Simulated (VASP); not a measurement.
# Li2O: GW quasiparticle gap, part 5 of 5

Aim: the quasiparticle gap of Li2O, and what it costs to get it. The cell is of the fluorite type, one of the forms listed for this formula. The start is a cell from a database of measured crystal structures.

VASP 6.6.1, plane waves and PAW; the level of theory is named at each step.

So far, quasiparticle gap on the mesh (eV): step 4 (evGW0, evGW0 on PBE) 7.92; step 5 (evGW, evGW on PBE) 8.80; step 6 (QPGW0, QPGW0 on PBE) 8.60. Also gap on the k-mesh (eV): step 3 (empty bands, functional PBE) 4.99; step 7 (orbitals for another starting point) 4.99.

## 8. Another starting point

This step: HSE06; plane waves and PAW (O_GW, Li_GW) (VASP 6.6.1).

To see how much the result owes to its start, the ground state is made again with HSE06. EDIFF is tight for accurate orbitals, and a narrow smearing avoids fractional occupations.

Input file INCAR:

```
SYSTEM = Li2O
PREC = Accurate
ENCUT = 440
EDIFF = 1E-08
NELM = 100
ISMEAR = 0
SIGMA = 0.01
LREAL = .FALSE.
ALGO = Normal
LHFCALC = .TRUE.
AEXX = 0.25
GGA = PE
HFSCREEN = 0.2
LASPH = .TRUE.
NBANDS = 10
PRECFOCK = Fast
LORBIT = 11
LWAVE = .TRUE.
LCHARG = .FALSE.
KPAR = 8
```

Input file POSCAR:

```
Li2O
1.0
    0.0000000000      2.3050000000      2.3050000000
    2.3050000000      0.0000000000      2.3050000000
    2.3050000000      2.3050000000      0.0000000000
O Li
1 2
Direct
    0.0000000000      0.0000000000      0.0000000000
    0.7500000000      0.7500000000      0.7500000000
    0.2500000000      0.2500000000      0.2500000000
```

Input file KPOINTS:

```
Automatic mesh
0
Gamma
4 4 4
0 0 0
```

The projector-augmented-wave data sets are O_GW and Li_GW (PBE family, release 64).

The WAVECAR or CHGCAR of an earlier step is read.

The run is started by

```console
$ mpirun -np 8 vasp_std
```

Output:

```text
[banner, memory and clock lines left out]
running    8 mpi-ranks, on    1 nodes
 distrk:  each k-point on    1 cores,    8 groups
 distr:  one band on    1 cores,    1 groups

 POSCAR found type information on POSCAR O Li
 POSCAR found :  2 types and       3 ions
 [... a notice as in an earlier step ...]

 LDA part: xc-table for (Slater+PW92), standard interpolation
 found WAVECAR, reading the header
 POSCAR, INCAR and KPOINTS ok, starting setup
 FFT: planning ... GRIDC
 FFT: planning ... GRID_SOFT
 FFT: planning ... GRID
 reading WAVECAR
 the WAVECAR file was read successfully
 initial charge from wavefunction
 entering main loop
       N       E                     dE             d eps       ncg     rms          rms(c)
DAV:   1    -0.166821382069E+02   -0.16682E+02   -0.34603E-01   170   0.650E+00    0.330E-01
DAV:   2    -0.166824546788E+02   -0.31647E-03   -0.56076E-03   202   0.829E-01    0.232E-01
DAV:   3    -0.166817937680E+02    0.66091E-03   -0.12028E-03   180   0.183E-01    0.160E-01
DAV:   4    -0.166815778822E+02    0.21589E-03   -0.10566E-04   172   0.190E-01    0.919E-02
DAV:   5    -0.166815060741E+02    0.71808E-04   -0.51934E-05   174   0.133E-01    0.487E-02
DAV:   6    -0.166814855604E+02    0.20514E-04   -0.10911E-05   166   0.570E-02    0.279E-02
DAV:   7    -0.166814798717E+02    0.56887E-05   -0.48379E-06   170   0.273E-02    0.168E-02
DAV:   8    -0.166814787524E+02    0.11193E-05   -0.17219E-06   168   0.183E-02    0.102E-02
DAV:   9    -0.166814787476E+02    0.48305E-08   -0.58633E-07   170   0.121E-02    0.603E-03
DAV:  10    -0.166814788369E+02   -0.89385E-07   -0.22524E-07   164   0.715E-03    0.361E-03
DAV:  11    -0.166814789263E+02   -0.89382E-07   -0.92004E-08   166   0.409E-03    0.222E-03
DAV:  12    -0.166814789911E+02   -0.64802E-07   -0.38905E-08   164   0.247E-03    0.138E-03
DAV:  13    -0.166814790085E+02   -0.17371E-07   -0.16458E-08   160   0.155E-03    0.872E-04
DAV:  14    -0.166814790148E+02   -0.63219E-08   -0.71602E-09   156   0.971E-04
   1 F= -.16681479E+02 E0= -.16681479E+02  d E =-.119381E-34
 writing wavefunctions
```

Run time: 10 s. Hardware: 8 MPI ranks of Intel Xeon Platinum 8488C (Sapphire Rapids), shared host; peak memory 1.7 GiB; 75 s of CPU time.

From OUTCAR (step 8):

```text
   k-points           NKPTS =      8   k-points in BZ     NKDIM =     64   number of bands    NBANDS=     10

   NELECT =       8.0000    total number of electrons

  exchange ACFDT corr.  =         0.00000000  see jH, gK, PRB 81, 115126

 E-fermi :  -3.3903

 k-point     1 :       0.0000    0.0000    0.0000
  band No.  band energies     occupation
      1     -20.4523      2.00000
      2      -3.4753      2.00000
      3      -3.4753      2.00000
      4      -3.4752      2.00000
      5       3.5168      0.00000
      6      10.4409      0.00000
      7      10.4409      0.00000
      8      10.4409      0.00000
      9      17.6449      0.00000
    ...

 POSITION                                       TOTAL-FORCE (eV/Angst)
 -----------------------------------------------------------------------------------
      0.00000      0.00000      0.00000         0.000000     -0.000000      0.000000
      3.45750      3.45750      3.45750         0.000000      0.000000      0.000000
      1.15250      1.15250      1.15250        -0.000000     -0.000000     -0.000000
 -----------------------------------------------------------------------------------
    total drift:                                0.000000      0.000000      0.000000

  FREE ENERGIE OF THE ION-ELECTRON SYSTEM (eV)
  ---------------------------------------------------
  free  energy   TOTEN  =       -16.6814790148 eV

  energy  without entropy=      -16.6814790148  energy(sigma->0) =      -16.68147901

[... 7 parts as in an earlier step ...]

[... 9 further parts left out ...]
```

The k-mesh is coarse for exact exchange; levels may shift by about 0.1 eV on a finer one. The PAW data sets were made with PBE, which is usual practice but a small mismatch for other functionals.

This step gave:

| Quantity | Value |
| --- | --- |
| free energy (TOTEN) | -16.68 eV |
| Fermi energy | -3.390 eV |
| gap on the k-mesh | 6.613 eV |
| least direct gap on the k-mesh | 6.992 eV |

## 9. Empty bands, functional HSE06

ALGO = Exact makes the empty bands from the converged ground state in one step. LOPTICS writes the k-derivatives of the orbitals (WAVEDER), which give the long-wavelength limit of the screening.

Input file INCAR:

```
SYSTEM = Li2O
PREC = Accurate
ENCUT = 440
ISMEAR = 0
SIGMA = 0.01
LREAL = .FALSE.
LHFCALC = .TRUE.
AEXX = 0.25
GGA = PE
HFSCREEN = 0.2
LASPH = .TRUE.
NBANDS = 160
PRECFOCK = Fast
ALGO = Exact
NELM = 1
LWAVE = .TRUE.
LCHARG = .FALSE.
LOPTICS = .TRUE.
NEDOS = 1000
CSHIFT = 0.1
```

POSCAR is that of step 8.

KPOINTS is that of step 8.

The WAVECAR or CHGCAR of an earlier step is read.

The run is started by

```console
$ mpirun -np 8 vasp_std
```

Output:

```text
[... set-up lines as in an earlier step ...]
 entering main loop
       N       E                     dE             d eps       ncg     rms          rms(c)
DIA:   1    -0.166814790146E+02   -0.16681E+02    0.00000E+00     0   0.000E+00
   1 F= -.16681479E+02 E0= -.16681479E+02  d E =-.432797-119
 writing wavefunctions
 optical routines
 imaginary and real dielectric function
 recalculating local potential from charge density
 direction            1
 direction            2
 direction            3
```

It took 32 s on 8 MPI ranks; peak memory 1.8 GiB.

Parts of OUTCAR (step 9):

```text
 POSITION                                       TOTAL-FORCE (eV/Angst)
 -----------------------------------------------------------------------------------
      0.00000      0.00000      0.00000         0.000000     -0.000000     -0.000000
      3.45750      3.45750      3.45750         0.000000      0.000000     -0.000000
      1.15250      1.15250      1.15250        -0.000000     -0.000000      0.000000
 -----------------------------------------------------------------------------------
    total drift:                                0.000000      0.000000      0.000000

  FREE ENERGIE OF THE ION-ELECTRON SYSTEM (eV)
  ---------------------------------------------------
  free  energy   TOTEN  =       -16.6814790146 eV

  energy  without entropy=      -16.6814790146  energy(sigma->0) =      -16.68147901

[... 2 parts as in an earlier step ...]

[... 1 further part left out ...]
[key lines of the parts left out:]
E-fermi :  -3.3118
```

## 10. G0W0

This step: G0W0 on HSE06; plane waves and PAW (O_GW, Li_GW) (VASP 6.6.1).

One pass of GW corrects the levels to first order, with G and W from the starting orbitals.

Input file INCAR:

```
SYSTEM = Li2O
PREC = Accurate
ENCUT = 440
ISMEAR = 0
SIGMA = 0.01
LREAL = .FALSE.
LHFCALC = .TRUE.
AEXX = 0.25
GGA = PE
HFSCREEN = 0.2
LASPH = .TRUE.
NBANDS = 160
PRECFOCK = Fast
ALGO = EVGW0
NELMGW = 1
ENCUTGW = 200
NOMEGA = 64
NBANDSGW = 16
LWAVE = .FALSE.
LCHARG = .FALSE.
```

POSCAR is that of step 9.

KPOINTS is that of step 9.

The WAVECAR or CHGCAR of an earlier step is read.

The run is started by

```console
$ mpirun -np 8 vasp_std
```

Output:

```text
[banner, memory and clock lines left out]
running    8 mpi-ranks, on    1 nodes
 distrk:  each k-point on    8 cores,    1 groups
 distr:  one band on    1 cores,    8 groups

 POSCAR found type information on POSCAR O Li
 POSCAR found :  2 types and       3 ions
 [... a notice as in an earlier step ...]

 [... a notice as in an earlier step ...]

 LDA part: xc-table for (Slater+PW92), standard interpolation
 found WAVECAR, reading the header
 POSCAR, INCAR and KPOINTS ok, starting setup
 FFT: planning ... GRIDC
 FFT: planning ... GRID_SOFT
 FFT: planning ... GRID
 reading WAVECAR
 the WAVECAR file was read successfully
 initial charge from wavefunction
 available memory per node:     25.29 GB, setting MAXMEM to     25899

 The Fermi energy was updated, please check that it is located mid-gap
 values below the HOMO (VB) or above the LUMO (CB) will cause erroneous energies
 E-fermi :  -0.1687

 calculate exact exchange contribution
 the WAVEDER file was read successfully
energies w=
    0.000    0.000    0.534    0.000    1.067    0.000    1.598    0.000
    2.124    0.000    2.647    0.000    3.164    0.000    3.675    0.000
    4.180    0.000    4.677    0.000    5.168    0.000    5.652    0.000
    6.129    0.000    6.600    0.000    7.065    0.000    7.525    0.000
    7.980    0.000    8.431    0.000    8.878    0.000    9.323    0.000
    9.767    0.000   10.209    0.000   10.653    0.000   11.097    0.000
   11.544    0.000   11.995    0.000   12.451    0.000   12.913    0.000
   13.383    0.000   13.862    0.000   14.353    0.000   14.856    0.000
   15.374    0.000   15.909    0.000   16.464    0.000   17.042    0.000
   17.645    0.000   18.278    0.000   18.944    0.000   19.648    0.000
   20.397    0.000   21.195    0.000   22.051    0.000   22.974    0.000
   23.975    0.000   25.065    0.000   26.262    0.000   27.585    0.000
   29.056    0.000   30.706    0.000   32.572    0.000   34.704    0.000
   37.166    0.000   40.042    0.000   43.451    0.000   47.557    0.000
   52.597    0.000   58.931    0.000   67.124    0.000   78.125    0.000
   93.652    0.000  117.179    0.000  156.941    0.000  238.349    0.000
 responsefunction array rank=     176
 LDA part: xc-table for (Slater+PW92), standard interpolation

 min. memory requirement per mpi rank     99.4 MB, per node    795.2 MB

 allocating   8 responsefunctions rank=   176
 shmem allocating  64 responsefunctions rank=   176
 response function shared by NCSHMEM nodes    1
 Doing            8  frequencies on each core in blocks of           64
NQ=   1    0.0000    0.0000    0.0000,
|.........|.........|.........|.........|.........|.........|.........|.........
 performed        120000 updates of chi_q(r,r)
 total number of BLAS operations         27.61 Gflops
NQ=   2    0.2500    0.0000    0.0000,
|.........|.........|.........|.........|.........|.........|.........|.........
 performed        425000 updates of chi_q(r,r)
 total number of BLAS operations         87.02 Gflops
NQ=   3    0.5000    0.0000    0.0000,
|.........|.........|.........|.........|.........|.........|.........|.........
 performed        637000 updates of chi_q(r,r)
 total number of BLAS operations        128.49 Gflops
NQ=   4    0.2500    0.2500    0.0000,
|.........|.........|.........|.........|.........|.........|.........|.........
 performed        906000 updates of chi_q(r,r)
 total number of BLAS operations        187.14 Gflops
NQ=   5    0.5000    0.2500    0.0000,
|.........|.........|.........|.........|.........|.........|.........|.........
 performed       1293000 updates of chi_q(r,r)
 total number of BLAS operations        264.44 Gflops
NQ=   6   -0.2500    0.2500    0.0000,
|.........|.........|.........|.........|.........|.........|.........|.........
 performed       1628000 updates of chi_q(r,r)
 total number of BLAS operations        329.83 Gflops
NQ=   7    0.5000    0.5000    0.0000,
|.........|.........|.........|.........|.........|.........|.........|.........
 performed       1820000 updates of chi_q(r,r)
 total number of BLAS operations        364.49 Gflops
NQ=   8   -0.2500    0.5000    0.2500,
|.........|.........|.........|.........|.........|.........|.........|.........
 performed       2094000 updates of chi_q(r,r)
 total number of BLAS operations        417.92 Gflops
 resolving degeneracies of screened two electron integrals

 calculate QP shifts <psi_nk| G(iteration)W_0 |psi_nk>: iteration 1
 entering main loop
```

The job ended after 12 s (8 MPI ranks; peak memory 2 GiB).

OUTCAR, selected parts (step 10):

```text
   NELECT =       8.0000    total number of electrons

 E-fermi :  -0.1687

 QP shifts <psi_nk| G(iteration)W_0 |psi_nk>: iteration 1
 for sc-GW calculations column KS-energies equals QP-energies in previous step
 and V_xc(KS)=  KS-energies - (<T + V_ion + V_H > + <T+V_H+V_ion>^1  + <V_x>^1)
 k-point   1 :       0.0000    0.0000    0.0000
  band No.  KS-energies  QP-energies   sigma(KS)   V_xc(KS)     V^pw_x(r,r')   Z            occupation Imag(sigma)
      1     -20.4522     -21.2742     -22.9395     -21.8614     -30.6339       0.7625       2.0000       1.0081
      2      -3.4751      -4.3338     -21.3220     -20.2568     -24.6355       0.8062       2.0000       0.0454
      3      -3.4751      -4.3338     -21.3220     -20.2568     -24.6355       0.8062       2.0000       0.0454
      4      -3.4751      -4.3338     -21.3220     -20.2568     -24.6355       0.8062       2.0000       0.0454
      5       3.5170       4.3393      -7.7514      -8.7228      -4.5485       0.8466       0.0000      -0.0507
      6      10.4410      11.5777      -6.0786      -7.3956      -2.4582       0.8631       0.0000      -0.0479
      7      10.4410      11.5777      -6.0786      -7.3956      -2.4582       0.8631       0.0000      -0.0479
      8      10.4410      11.5777      -6.0786      -7.3956      -2.4582       0.8631       0.0000      -0.0479
    ...

 k-point   2 :       0.2500    0.0000    0.0000
  band No.  KS-energies  QP-energies   sigma(KS)   V_xc(KS)     V^pw_x(r,r')   Z            occupation Imag(sigma)
      1     -20.3171     -21.0893     -23.0805     -22.0541     -30.7953       0.7523       2.0000       0.9949
      2      -5.1220      -6.1649     -19.0478     -17.7361     -22.3029       0.7951       2.0000       0.0455
      3      -3.7265      -4.6035     -21.0228     -19.9278     -24.3445       0.8009       2.0000       0.0443
      4      -3.7265      -4.6035     -21.0228     -19.9278     -24.3445       0.8009       2.0000       0.0443
      5       5.0195       5.9808      -8.8162      -9.9515      -5.5673       0.8467       0.0000      -0.0422
      6      10.2955      11.3870      -7.6643      -8.9627      -3.9140       0.8407       0.0000      -0.0542
      7      10.9215      11.9943      -6.2727      -7.5258      -2.5759       0.8561       0.0000      -0.0533
      8      10.9215      11.9943      -6.2727      -7.5258      -2.5759       0.8561       0.0000      -0.0533
    ...

[... 8 parts as in an earlier step ...]

[... 8 further parts left out ...]
```

Numbers from this step:

```
quasiparticle gap on the mesh                 : 8.236 eV
smallest direct quasiparticle gap on the mesh : 8.673 eV
gap of the starting orbitals on the mesh      : 6.613 eV
```

GW takes the gap from 6.613 to 8.236 eV. That is +860 meV against the one-shot pass on PBE. The value holds for 160 bands, ENCUTGW = 200 eV and this mesh, and isn't shown to be converged in them.

## 11. Summary

This step: GW series: evGW0 on PBE, evGW on PBE, QPGW0 on PBE, G0W0 on HSE06; plane waves and PAW (VASP 6.6.1).

No new run; the numbers come from the runs before.

Cost is wall time times ranks on a shared host, with the step that makes the empty bands. GW runs:

```csv
level,bands,ENCUTGW (eV),NOMEGA,k mesh,starting gap (eV),quasiparticle gap (eV),direct gap (eV),cost (core minutes)
evGW0 on PBE,160,200,64,4x4x4,4.992,7.918,8.34,5.17
evGW on PBE,160,200,64,4x4x4,4.992,8.798,9.251,5.17
QPGW0 on PBE,160,200,64,4x4x4,4.992,8.601,8.975,16.24
G0W0 on HSE06,160,200,64,4x4x4,6.613,8.236,8.673,5.92
```

## 12. Results

* evGW0 on PBE, 160 bands, ENCUTGW 200 eV, NOMEGA 64, mesh 4×4×4: 4.992 → 7.918 eV
* evGW on PBE, 160 bands, ENCUTGW 200 eV, NOMEGA 64, mesh 4×4×4: 4.992 → 8.798 eV
* QPGW0 on PBE, 160 bands, ENCUTGW 200 eV, NOMEGA 64, mesh 4×4×4: 4.992 → 8.601 eV
* G0W0 on HSE06, 160 bands, ENCUTGW 200 eV, NOMEGA 64, mesh 4×4×4: 6.613 → 8.236 eV

In words: evGW0 gives a quasiparticle gap of 7.918 eV on the mesh, 2.93 eV over the PBE gap on the same mesh. On mesh and path the starting valence top lies at Γ and the conduction bottom at (0.5, 0.5, 0), so the starting gap is indirect. Both points lie on the GW mesh. Over the final values of the levels run here the gap spans 7.92 to 8.80 eV. In evGW0 the first pass, which is the one-shot result, gives 7.375 eV and pass 4 gives 7.918 eV; the last pass changed the gap by +16 meV, so more passes would move it further. In evGW the first pass, which is the one-shot result, gives 7.375 eV and pass 4 gives 8.798 eV; the last pass changed the gap by +98 meV, so more passes would move it further. In QPGW0 the first pass gives 7.465 eV and pass 4 gives 8.601 eV; the last pass changed the gap by +132 meV, so more passes would move it further. One-shot gaps: 7.375 eV from PBE and 8.236 eV from HSE06. The starting gaps span 1.62 eV and the one-shot gaps 0.86 eV. Bands, response cutoff and mesh weren't tested for convergence. On a mesh this coarse the value is a test of cost more than a converged gap. Not tabulated here, as repeats of values shown or as unfit to read for their mesh, reference level or band range: eps2 curves (empty bands); eps1 curves and static values (empty bands); gaps (empty bands).

[Lines on the potential files, build, host, timing and source positions are cut from VASP's logs without a mark.]

[Logs are printed without paths, hosts, clocks, repeated set-up lines and the standing remarks that a program may print on its own settings, such as how far it seeks lower states.]

[Hosts, paths, dates, database ids (printed as entryN), source tags and the programs' standing remarks are cut or masked in the printed files.]

[Pressures printed for these runs are not shown converged in the cutoff: they can be off by several GPa and have the wrong sign.]

[In band tables of VASP the shares of atoms and orbitals are scaled to a sum of 1 inside the atoms' spheres.]
